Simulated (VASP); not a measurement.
A run of VASP 6.6.1:

INCAR

```
ALGO = Normal ; EDIFF = 1E-6
ENCUT = 520 ; GGA = PS
ISIF = 2 ; ISMEAR = 0
LASPH = T ; LCHARG = F
LREAL = F ; LWAVE = F
NBANDS = 15 ; NELM = 100
PREC = Accurate ; SIGMA = 0.1
```

File KPOINTS:

```
k-points
0
Gamma
  12 12 12
```

POSCAR

```
YSb
1.0
    0.0000000000      2.8423047249      2.8423047249
    2.8423047249      0.0000000000      2.8423047249
    2.8423047249      2.8423047249      0.0000000000
Y Sb
1 1
Direct
    0.0000000000      0.0000000000      0.0000000000
    0.5000000000      0.5000000000      0.5000000000
```

Potentials or basis: VASP PAW PBE potentials, release 64 (Y_sv, Sb).

Launch:

```bash
$ cat potpaw_PBE.64/Y_sv/POTCAR potpaw_PBE.64/Sb/POTCAR > POTCAR
$ mpirun -np 1 vasp_std > vasp.out
```

Hardware: 1 thread of Intel(R) Xeon(R) Platinum 8488C (Sapphire Rapids), with other jobs on the host.

**Question.** How long does it take, and how much memory?

**Answer.** It took 37 s on 1 thread of Intel(R) Xeon(R) Platinum 8488C (Sapphire Rapids) (shared host), peak memory 0.22 GiB. Counts: scf iterations 12, k points 72.
